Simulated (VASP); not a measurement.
# YBRh3 (Pm-3m) in VASP: further runs, part 2 of 3

VASP 6.6.1. Earlier steps stand in the parts before.

### 3 Single point, PBEsol (15.15 Å³/atom)

This run uses another cell than the first one, of 15.15 Å³/atom.

Input file INCAR:

```
SYSTEM = YBRh3
PREC     = Accurate       ! precision mode
ENCUT    = 520            ! plane-wave cutoff, eV
EDIFF    = 1E-6           ! SCF threshold, eV
ISMEAR   = 0              ! smearing method
SIGMA    = 0.1            ! smearing width, eV
LREAL    = .False.        ! projectors in reciprocal space
LASPH    = .True.         ! aspherical terms in the spheres
NELM     = 60             ! most SCF steps
ALGO     = Fast           ! electronic algorithm
ISIF     = 2              ! what is computed and relaxed
LWAVE    = .False.        ! write WAVECAR
LCHARG   = .True.         ! write CHGCAR
GGA      = PS             ! functional
LELF     = .True.         ! ELF
LVHAR    = .True.       
NBANDS   = 38             ! bands
```

Input file KPOINTS:

```
regular mesh
0
Gamma
  8 8 8
  0 0 0
```

Input file POSCAR:

```
YBRh3
1.0
    4.2310508574      0.0000000000      0.0000000000
    0.0000000000      4.2310508574      0.0000000000
    0.0000000000      0.0000000000      4.2310508574
Y B Rh
1 1 3
Direct
    0.0000000000      0.0000000000      0.0000000000
    0.5000000000      0.5000000000      0.5000000000
    0.0000000000      0.5000000000      0.5000000000
    0.5000000000      0.0000000000      0.5000000000
    0.5000000000      0.5000000000      0.0000000000
```

Potentials or basis: VASP PAW PBE potentials, release 64 (Y_sv, B, Rh_pv).

The run is started by

```bash
$ cat potpaw_PBE.64/Y_sv/POTCAR potpaw_PBE.64/B/POTCAR potpaw_PBE.64/Rh_pv/POTCAR > POTCAR
$ mpirun -np 1 vasp_std > vasp.out
```

OUTCAR:

```text
SYSTEM = YBRh3
   PREC = Accurate
   ENCUT = 520
   EDIFF = 1E-6
   ISMEAR = 0
   LREAL = .False.
   LASPH = .True.
   NELM = 60
   ISIF = 2
   GGA = PS

 ion  position               nearest neighbor table
   1  0.000  0.000  0.000-   3 2.99   4 2.99   5 2.99   3 2.99   4 2.99   3 2.99   5 2.99   3 2.99
                             4 2.99   5 2.99   4 2.99   5 2.99
   2  0.500  0.500  0.500-   3 2.12   4 2.12   5 2.12   5 2.12   4 2.12   3 2.12
   3  0.000  0.500  0.500-   2 2.12   2 2.12   4 2.99   5 2.99   1 2.99   5 2.99   1 2.99   4 2.99
                             1 2.99   1 2.99   4 2.99   5 2.99   5 2.99   4 2.99
   4  0.500  0.000  0.500-   2 2.12   2 2.12   3 2.99   5 2.99   1 2.99   5 2.99   1 2.99   3 2.99
                             5 2.99   5 2.99   1 2.99   3 2.99   1 2.99   3 2.99
   5  0.500  0.500  0.000-   2 2.12   2 2.12   3 2.99   4 2.99   1 2.99   3 2.99   4 2.99   1 2.99
                             4 2.99   4 2.99   1 2.99   3 2.99   3 2.99   1 2.99

  LATTYP: Found a simple cubic cell.
 ALAT       =     4.2310508574

  Lattice vectors:

 A1 = (   4.2310508574,   0.0000000000,   0.0000000000)
 A2 = (   0.0000000000,   4.2310508574,   0.0000000000)
 A3 = (   0.0000000000,   0.0000000000,   4.2310508574)

Analysis of symmetry for initial positions (statically):
=====================================================================
 Subroutine PRICEL returns:
 Original cell was already a primitive cell.

 Routine SETGRP: Setting up the symmetry group for a
 simple cubic supercell.

 Subroutine GETGRP returns: Found 48 space group operations
 (whereof 48 operations were pure point group operations)
 out of a pool of 48 trial point group operations.

The static configuration has the point symmetry O_h .

Analysis of symmetry for dynamics (positions and initial velocities):
=====================================================================
 Subroutine PRICEL returns:
 Original cell was already a primitive cell.

 Routine SETGRP: Setting up the symmetry group for a
 simple cubic supercell.

 Subroutine GETGRP returns: Found 48 space group operations
 (whereof 48 operations were pure point group operations)
 out of a pool of 48 trial point group operations.

The dynamic configuration has the point symmetry O_h .

 Subroutine INISYM returns: Found 48 space group operations
 (whereof 48 operations are pure point group operations),
 and found     1 'primitive' translations

----------------------------------------------------------------------------------------

                                     Primitive cell

  volume of cell :      75.7434

  direct lattice vectors                    reciprocal lattice vectors
     4.231050857  0.000000000  0.000000000     0.236347904  0.000000000  0.000000000
     0.000000000  4.231050857  0.000000000     0.000000000  0.236347904  0.000000000
     0.000000000  0.000000000  4.231050857     0.000000000  0.000000000  0.236347904

  length of vectors
     4.231050857  4.231050857  4.231050857     0.236347904  0.236347904  0.236347904

  position of ions in fractional coordinates (direct lattice)
     0.000000000  0.000000000  0.000000000
     0.500000000  0.500000000  0.500000000
     0.000000000  0.500000000  0.500000000
     0.500000000  0.000000000  0.500000000
[... 39 lines left out ...]
  0.125000  0.000000  0.000000      6.000000
  0.250000  0.000000  0.000000      6.000000
  0.375000  0.000000  0.000000      6.000000
  0.500000  0.000000  0.000000      3.000000
  0.125000  0.125000  0.000000     12.000000
[... 16 lines left out ...]
  0.375000  0.375000  0.125000     24.000000
  0.500000  0.375000  0.125000     24.000000
 [... further k-points ...]
   k-points           NKPTS =     35   k-points in BZ     NKDIM =     35   number of bands    NBANDS=     38
   number of dos      NEDOS =    301   number of ions     NIONS =      5
   total plane-waves  NPLWV =  32768
   dimension x,y,z NGX =    32 NGY =   32 NGZ =   32
   dimension x,y,z NGXF=    64 NGYF=   64 NGZF=   64
   ions per type =               1   1   3
   NGX,Y,Z   is equivalent  to a cutoff of  12.57, 12.57, 12.57 a.u.
   NGXF,Y,Z  is equivalent  to a cutoff of  25.15, 25.15, 25.15 a.u.
 SYSTEM =  YBRh3
   PREC   = accura    normal or accurate (medium, high low for compatibility)
   ISTART =      0    job   : 0-new  1-cont  2-samecut
   ICHARG =      2    charge: 1-file 2-atom 10-const
   ISPIN  =      1    spin polarized calculation?
   LNONCOLLINEAR =      F non collinear calculations
   LSORBIT =      F    spin-orbit coupling
   LASPH  =      T    aspherical Exc in radial PAW
   ENCUT  =  520.0 eV  38.22 Ry    6.18 a.u.   7.87  7.87  7.87*2*pi/ulx,y,z
   NELM   =     60;   NELMIN=  2; NELMDL= -5     # of ELM steps
   EDIFF  = 0.1E-05   stopping-criterion for ELM
   LREAL  =      F    real-space projection
   EDIFFG = 0.1E-04   stopping-criterion for IOM
   NSW    =      0    number of steps for IOM
   IBRION =     -1    ionic relax: 0-MD 1-quasi-New 2-CG
   NFREE  =      0    steps in history (QN), initial steepest desc. (CG)
   ISIF   =      2    stress and relaxation
   ISYM   =      2    0-nonsym 1-usesym 2-fastsym
   POTIM  = 0.5000    time-step for ionic-motion
   TEBEG  =    0.0;   TEEND  =   0.0 temperature during run
   PSTRESS=    0.0 pullay stress
   NELECT =      59.0000    total number of electrons
   NUPDOWN=      -1.0000    fix difference up-down
   EMIN   =  10.00;   EMAX   =-10.00  energy-range for DOS
   EFERMI =   0.00;   METHOD = LEGACY
   ISMEAR =     0;   SIGMA  =   0.10  broadening in eV -4-tet -1-fermi 0-gaus
   EFERMI_NEDOS =   21; number of points for ismear=-14 and -15
   IALGO  =     68    algorithm
   IMIX   =      4    mixing-type and parameters
     AMIX     =   0.40;   BMIX     =  1.00
     AMIX_MAG =   1.60;   BMIX_MAG =  1.00
  volume/ion in A,a.u.               =      15.15       102.23
  Fermi-wavevector in a.u.,A,eV,Ry     =   1.506297  2.846488 30.870673  2.268930
  Thomas-Fermi vector in A             =   2.617033
   LORBIT       =      0    0 simple, 1 ext, 2 COOP (PROOUT), +10 PAW based schemes
   GGA     = PS    functional components
   LHFCALC =     F    Hartree Fock is set to
   AEXX    =    0.0000 exact exchange contribution
   IVDW    =     0    specifies the selected vdW correction
   LEPSILON=     F    determine dielectric tensor
   LRPA    =     F    only Hartree local field effects (RPA)
 non-spin polarized calculation
 RMM-DIIS sequential band-by-band and
 Gauss-broadening in eV      SIGMA  =   0.10
  energy-cutoff  :      520.00
  volume of cell :       75.74
 maximum number of plane-waves:      2064
 NGX is ok and might be reduce to    32
   NGX = 15   NGY = 15   NGZ = 15

 number of electron      58.9999959 magnetization

 Free energy of the ion-electron system (eV)
  ---------------------------------------------------
  ext. energy  EPLUGINS =         0.00000000
  ---------------------------------------------------
  free energy    TOTEN  =       -42.04152707 eV

  energy without entropy =      -42.01999123  energy(sigma->0) =      -42.03075915

 E-fermi :   7.7538     XC(G=0): -12.6034

 val. band max:        7.7399865009   @ k =   0.3750   0.1250   0.1250
 cond. band min:       7.7554108768   @ k =   0.5000   0.1250   0.0000
 fundamental gap:      0.0154243758
 Fermi energy:         7.7537962080

 k-point     1 :       0.0000    0.0000    0.0000
  band No.  band energies     occupation
      1     -38.4975      2.00000
      2     -38.4975      2.00000
      3     -38.4975      2.00000
      4     -38.0222      2.00000
      5     -38.0222      2.00000
      6     -38.0222      2.00000
[... 973 lines left out ...]
     37      13.0110      0.00000
     38      13.8368      0.00000

 [... further k-points ...]

------------------------ aborting loop because EDIFF is reached ----------------------------------------

  FORCE on cell =-STRESS in cart. coord.  units (eV):
  Direction    XX          YY          ZZ          XY          YZ          ZX
  --------------------------------------------------------------------------------------
  -------------------------------------------------------------------------------------
  Total       -4.9019868     -4.9019868     -4.9019868      0.0000000      0.0000000     -0.0000000
  in kB     -103.6902637   -103.6902637   -103.6902637      0.0000000      0.0000000     -0.0000000
  external PRESSURE =    -103.6902637 kB  Pullay stress =       0.0000000 kB

 VOLUME and BASIS-vectors are now :
 -----------------------------------------------------------------------------
  energy-cutoff  :      520.00
  volume of cell :       75.74
      direct lattice vectors                 reciprocal lattice vectors
     4.231050857  0.000000000  0.000000000     0.236347904  0.000000000  0.000000000
     0.000000000  4.231050857  0.000000000     0.000000000  0.236347904  0.000000000
     0.000000000  0.000000000  4.231050857     0.000000000  0.000000000  0.236347904

 POSITION                                       TOTAL-FORCE (eV/Angst)
 -----------------------------------------------------------------------------------
      0.00000      0.00000      0.00000         0.000000      0.000000      0.000000
      2.11553      2.11553      2.11553         0.000000      0.000000      0.000000
      0.00000      2.11553      2.11553         0.000000      0.000000      0.000000
      2.11553      0.00000      2.11553         0.000000      0.000000      0.000000
      2.11553      2.11553      0.00000         0.000000      0.000000      0.000000
 -----------------------------------------------------------------------------------
    total drift:                                0.000000     -0.000000     -0.000000

  FREE ENERGIE OF THE ION-ELECTRON SYSTEM (eV)
  ---------------------------------------------------
  free  energy   TOTEN  =       -42.0415270703 eV

  energy  without entropy=      -42.0199912321  energy(sigma->0) =      -42.03075915
```

It took 56 s on 1 thread of Intel Xeon 6975P-C (Granite Rapids), shared host; peak memory 0.25 GiB.

What came out:

```yaml
Free_energy: -42.0415 eV
Pressure: -10.4 GPa
Band_gap_on_the_k_mesh: zero (an odd number of electrons rules out a gap without spin polarisation)
```

Caveat: the cell stands under tension; the PAW data sets were made with another functional, which shifts forces and pressure a little.

(Part 2 of 3 ends here.)
